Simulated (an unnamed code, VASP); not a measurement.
## Cross-check of NaF (Villiaumite) between VASP and the unnamed code

One calculation is typed for both programs; each brings its own data sets. How far apart do they land? The cell is taken from a series of runs on this material, whose earlier steps may have relaxed, scaled, displaced or heated it; both programs get it as it stands.

Calculated with the unnamed code; plane waves, with VASP 6.6.1 beside it; HSE06.

## (1) Starting point

It takes space group Fm-3m (No. 225, cubic). Conventional cell: a = 4.620 Å, b = 4.620 Å, c = 4.620 Å, α = 90.00°, β = 90.00°, γ = 90.00°. Nearest to Na lie 6 F at 2.31 Å. Nearest to F lie 6 Na at 2.31 Å. Farther neighbours and most contacts between anions are not listed.

As a file:

```xyz
2
Lattice="0.0000 2.3100 2.3100 2.3100 0.0000 2.3100 2.3100 2.3100 0.0000" Properties=species:S:1:pos:R:3 pbc="T T T"
Na    0.0000    0.0000    0.0000
F     2.3100    2.3100    2.3100
```

## (2) VASP: single point, HSE06

A single point takes one fixed geometry, so differences don't come from the geometry; what else differs is listed under the comparison.

Lines of VASP's logs that name or quote its potential files are left out.

The run reads the wave functions of an earlier VASP run, which isn't shown here.

Input file INCAR:

```
SYSTEM = NaF
PREC = Accurate
ENCUT = 520
EDIFF = 1E-06
NELM = 100
ISMEAR = 0
SIGMA = 0.01
LREAL = .FALSE.
ALGO = Normal
LHFCALC = .TRUE.
AEXX = 0.25
GGA = PE
HFSCREEN = 0.208
LASPH = .TRUE.
NBANDS = 13
PRECFOCK = Fast
LORBIT = 11
LWAVE = .FALSE.
LCHARG = .FALSE.
KPAR = 8
ISIF = 2
```

Input file POSCAR:

```
NaF
1.0
    0.0000000000      2.3100000000      2.3100000000
    2.3100000000      0.0000000000      2.3100000000
    2.3100000000      2.3100000000      0.0000000000
Na F
1 1
Direct
    0.0000000000      0.0000000000      0.0000000000
    0.5000000000      0.5000000000      0.5000000000
```

Input file KPOINTS:

```
Automatic mesh
0
Gamma
6 6 6
0 0 0
```

Potentials, in the order of the species: Na_pv and F (PBE family, release 64).

On the command line:

```
> mpirun -np 8 vasp_std
```

Numbers of over 12 decimals in the logs are rounded to 6 here.

The program printed:

```text
[banner, memory and clock lines left out]
running    8 mpi-ranks, on    1 nodes
 distrk:  each k-point on    1 cores,    8 groups
 distr:  one band on    1 cores,    1 groups

 POSCAR found type information on POSCAR NaF
 POSCAR found :  2 types and       2 ions
|                                                                             |
|           W    W    AA    RRRRR   N    N  II  N    N   GGGG   !!!           |
|           W    W   A  A   R    R  NN   N  II  NN   N  G    G  !!!           |
|           W    W  A    A  R    R  N N  N  II  N N  N  G       !!!           |
|           W WW W  AAAAAA  RRRRR   N  N N  II  N  N N  G  GGG   !            |
|           WW  WW  A    A  R   R   N   NN  II  N   NN  G    G                |
|           W    W  A    A  R    R  N    N  II  N    N   GGGG   !!!           |
|                                                                             |
|     For optimal performance we recommend to set                             |
|       NCORE = 2 up to number-of-cores-per-socket                            |
|     NCORE specifies how many cores store one orbital (NPAR=cpu/NCORE).      |
|     This setting can greatly improve the performance of VASP for DFT.       |
|     The default, NCORE=1 might be grossly inefficient on modern             |
|     multi-core architectures or massively parallel machines. Do your        |
|     Unfortunately you need to use the default for GW and RPA                |
|     calculations (for HF NCORE is supported but not extensively tested      |
|     yet).                                                                   |
|                                                                             |

 LDA part: xc-table for (Slater+PW92), standard interpolation
 found WAVECAR, reading the header
 POSCAR, INCAR and KPOINTS ok, starting setup
 FFT: planning ... GRIDC
 FFT: planning ... GRID_SOFT
 FFT: planning ... GRID
 reading WAVECAR
 the WAVECAR file was read successfully
 initial charge from wavefunction
 entering main loop
       N       E                     dE             d eps       ncg     rms          rms(c)
DAV:   1    -0.103136862286E+02   -0.10314E+02   -0.26798E-01   416   0.499E+00    0.396E-01
DAV:   2    -0.103118116195E+02    0.18746E-02   -0.92432E-03   436   0.140E+00    0.205E-01
DAV:   3    -0.103112076978E+02    0.60392E-03   -0.29514E-03   486   0.569E-01    0.152E-01
DAV:   4    -0.103110870163E+02    0.12068E-03   -0.13110E-04   491   0.213E-01    0.914E-02
DAV:   5    -0.103110290387E+02    0.57978E-04   -0.58389E-05   426   0.117E-01    0.465E-02
DAV:   6    -0.103110150939E+02    0.13945E-04   -0.89815E-06   426   0.461E-02    0.260E-02
DAV:   7    -0.103110107203E+02    0.43736E-05   -0.25701E-06   426   0.325E-02    0.157E-02
DAV:   8    -0.103110097796E+02    0.94070E-06   -0.11906E-06   426   0.198E-02
   1 F= -.10311010E+02 E0= -.10311010E+02  d E =-.292032E-94
```

From OUTCAR (step 2):

```text
ion  position               nearest neighbor table
   1  0.000  0.000  0.000-   2 2.31   2 2.31   2 2.31   2 2.31   2 2.31   2 2.31
   2  0.500  0.500  0.500-   1 2.31   1 2.31   1 2.31   1 2.31   1 2.31   1 2.31

  LATTYP: Found a face centered cubic cell.
 ALAT       =     4.6200000000

 Subroutine GETGRP returns: Found 48 space group operations
 (whereof 48 operations were pure point group operations)

The static configuration has the point symmetry O_h .

 Found     16 irreducible k-points:

   k-points           NKPTS =     16   k-points in BZ     NKDIM =    216   number of bands    NBANDS=     13

   dimension x,y,z NGX =    24 NGY =   24 NGZ =   24
   dimension x,y,z NGXF=    48 NGYF=   48 NGZF=   48

   ENCUT  =  520.0 eV  38.22 Ry    6.18 a.u.   6.07  6.07  6.07*2*pi/ulx,y,z

   NELECT =      14.0000    total number of electrons

 k-points in reciprocal lattice and weights: Automatic mesh
   0.00000000  0.00000000  0.00000000       0.005
   0.16666667  0.00000000  0.00000000       0.037
   0.33333333  0.00000000  0.00000000       0.037
   0.50000000  0.00000000  0.00000000       0.019
   0.16666667  0.16666667  0.00000000       0.028
   0.33333333  0.16666667  0.00000000       0.111
   0.50000000  0.16666667  0.00000000       0.111
  -0.33333333  0.16666667  0.00000000       0.111
  -0.16666667  0.16666667  0.00000000       0.056
[...]
-0.33333333  0.33333333  0.16666667       0.111
  -0.33333333  0.50000000  0.16666667       0.056

  exchange ACFDT corr.  =         0.00000000  see jH, gK, PRB 81, 115126

 average (electrostatic) potential at core
       1 -40.6598       2 -70.1724

 E-fermi :  -3.5831

 k-point     1 :       0.0000    0.0000    0.0000
  band No.  band energies     occupation
    ...
      3     -24.0694      2.00000
      4     -24.0694      2.00000
      5      -3.7274      2.00000
      6      -3.7274      2.00000
      7      -3.7273      2.00000
      8       4.7756      0.00000
      9      17.6971      0.00000
     10      17.6971      0.00000
     11      17.6972      0.00000
     12      20.3294      0.00000
    ...

 k-point     2 :       0.1667    0.0000    0.0000
  band No.  band energies     occupation
    ...
      3     -24.0721      2.00000
      4     -23.7931      2.00000
      5      -4.2105      2.00000
      6      -3.7969      2.00000
      7      -3.7968      2.00000
      8       5.7167      0.00000
      9      15.1314      0.00000
     10      18.1273      0.00000
     11      18.1273      0.00000
     12      22.1137      0.00000
    ...

 k-point     3 :       0.3333    0.0000    0.0000
  band No.  band energies     occupation
    ...
      3     -24.0775      2.00000
      4     -23.4676      2.00000
      5      -5.0181      2.00000
      6      -3.9332      2.00000
      7      -3.9331      2.00000
      8       7.7657      0.00000
      9      12.6359      0.00000
     10      18.8013      0.00000
     11      18.8013      0.00000
     12      21.6529      0.00000
    ...

  Total        0.1068069      0.1068069      0.1068069     -0.0000000      0.0000000      0.0000000
  in kB        6.9413501      6.9413501      6.9413501     -0.0000000      0.0000000      0.0000000
  external PRESSURE =       6.9413501 kB  Pullay stress =       0.0000000 kB

  energy-cutoff  :      520.00
  volume of cell :       24.65
      direct lattice vectors                 reciprocal lattice vectors
     0.000000000  2.310000000  2.310000000    -0.216450216  0.216450216  0.216450216
     2.310000000  0.000000000  2.310000000     0.216450216 -0.216450216  0.216450216
     2.310000000  2.310000000  0.000000000     0.216450216  0.216450216 -0.216450216

 POSITION                                       TOTAL-FORCE (eV/Angst)
 -----------------------------------------------------------------------------------
      0.00000      0.00000      0.00000        -0.000000      0.000000     -0.000000
      2.31000      2.31000      2.31000         0.000000      0.000000      0.000000
 -----------------------------------------------------------------------------------
    total drift:                               -0.000000     -0.000000     -0.000000

  FREE ENERGIE OF THE ION-ELECTRON SYSTEM (eV)
  ---------------------------------------------------
  free  energy   TOTEN  =       -10.3110097796 eV

  energy  without entropy=      -10.3110097796  energy(sigma->0) =      -10.31100978

 total charge
# of ion       s       p       d       tot
------------------------------------------
    1        0.046   5.999   0.000   6.045
    2        1.737   4.417   0.000   6.154
--------------------------------------------------
tot          1.783  10.416   0.000  12.199

[... 3 further parts left out ...]
```

The run ends at a pressure of 0.69 GPa.

(Continued in part 2 of 2.)

[Lines on the potential files, build, host, timing and source positions are cut from VASP's logs without a mark.]

[Logs are printed without paths, hosts, clocks, repeated set-up lines and the standing remarks that a program may print on its own settings, such as how far it seeks lower states.]

[Hosts, paths, dates, database ids (printed as entryN), source tags and the programs' standing remarks are cut or masked in the printed files.]

[VASP runs that did not converge can be left out without a line of their own.]
